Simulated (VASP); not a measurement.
# ScF$_{3}$ in VASP 6.6.1, single-point calculation

INCAR

```
GGA = PE
ISPIN = 2
LWAVE = .FALSE.
ISIF = 2
LREAL = .FALSE.
LCHARG = .FALSE.
ENCUT = 520
LASPH = .TRUE.
ISMEAR = -1
SIGMA = 0.02
IBRION = -1
NELM = 120
TIME = 0.1
EDIFF = 1E-7
MAGMOM = -3 3 3 -3
NBANDS = 24
ALGO = Damped
NSW = 0
PREC = Accurate
```

KPOINTS

```
KPOINTS created by Atomic Simulation Environment
0
Gamma
6 6 6
0 0 0
```

POSCAR

```
Sc F
 1.0000000000000000
     4.0583672708999998    0.0000000000000000    0.0000000000000000
     0.0000000000000000    4.0297560033000002    0.0000000000000000
     0.0000000000000000    0.0000000000000000    4.0297560033000002
 Sc  F
   1   3
Cartesian
  0.0000000000000000  0.0000000000000000  0.0000000000000000
  2.0291836354499999  0.0000000000000000  0.0000000000000000
  0.0000000000000000  2.0148780016500001  0.0000000000000000
  0.0000000000000000  0.0000000000000000  2.0148780016500001
```

The recommended PBE PAW datasets give the neutral cell 32 valence electrons.

Command

```
mpirun -np 1 vasp_std
```

**Question.** Predict the outcome of this run.

**Answer.** It converged. Results: pressure 2.1 GPa; magnetic moment of the cell 0.00 μB.

OSZICAR

```
N       E                     dE             d eps       ncg     rms           ort
DAV:   1     0.631621599814E+03    0.63162E+03   -0.14996E+04  1536   0.145E+03
DAV:   2     0.941802880888E+02   -0.53744E+03   -0.49912E+03  1536   0.493E+02
DAV:   3    -0.890045041861E+01   -0.10308E+03   -0.96357E+02  1536   0.236E+02
DAV:   4    -0.185844604796E+02   -0.96840E+01   -0.94705E+01  1536   0.782E+01
DAV:   5    -0.197368956044E+02   -0.11524E+01   -0.11376E+01  1536   0.231E+01
SDA:   6    -0.207648063716E+02   -0.10279E+01   -0.37511E+01  1536   0.375E+02   0.000E+00
DMP:   7    -0.238234882477E+02   -0.30587E+01   -0.29717E+01  1536   0.147E+02   0.237E+02
DMP:   8    -0.257887453574E+02   -0.19653E+01   -0.94652E+00  1536   0.331E+01   0.970E+01
DMP:   9    -0.261671128349E+02   -0.37837E+00   -0.22574E+00  1536   0.340E+01  -0.181E+01
DMP:  10    -0.262260236088E+02   -0.58911E-01   -0.38994E+00  1536   0.455E+01  -0.103E+01
...
DMP:  44    -0.275348005011E+02   -0.11944E-05   -0.94756E-06  1536   0.294E-05   0.103E-04
DMP:  45    -0.275348013870E+02   -0.88591E-06   -0.70167E-06  1536   0.220E-05   0.758E-05
DMP:  46    -0.275348020467E+02   -0.65968E-06   -0.52885E-06  1536   0.169E-05   0.567E-05
DMP:  47    -0.275348025425E+02   -0.49579E-06   -0.40127E-06  1536   0.128E-05   0.431E-05
DMP:  48    -0.275348029138E+02   -0.37126E-06   -0.30049E-06  1536   0.935E-06   0.326E-05
DMP:  49    -0.275348031867E+02   -0.27291E-06   -0.21970E-06  1536   0.664E-06   0.242E-05
DMP:  50    -0.275348033826E+02   -0.19594E-06   -0.15719E-06  1536   0.464E-06   0.175E-05
DMP:  51    -0.275348035212E+02   -0.13862E-06   -0.11082E-06  1536   0.322E-06   0.124E-05
DMP:  52    -0.275348036190E+02   -0.97715E-07   -0.77050E-07  1536   0.220E-06   0.868E-06
   1 F= -.27534804E+02 E0= -.27534804E+02  d E =-.231739E-12  mag=    -0.0000
```

On sound settings PBE gives a gap of 6.20 eV on its mesh and a pressure of 2.1 GPa for the intended cell.

Time and hardware: the VASP run behind this (4 atoms in its input) needed 5.4 min of wall time on one MPI rank of Intel Xeon Platinum 8488C. The host was shared, so the time is rough.
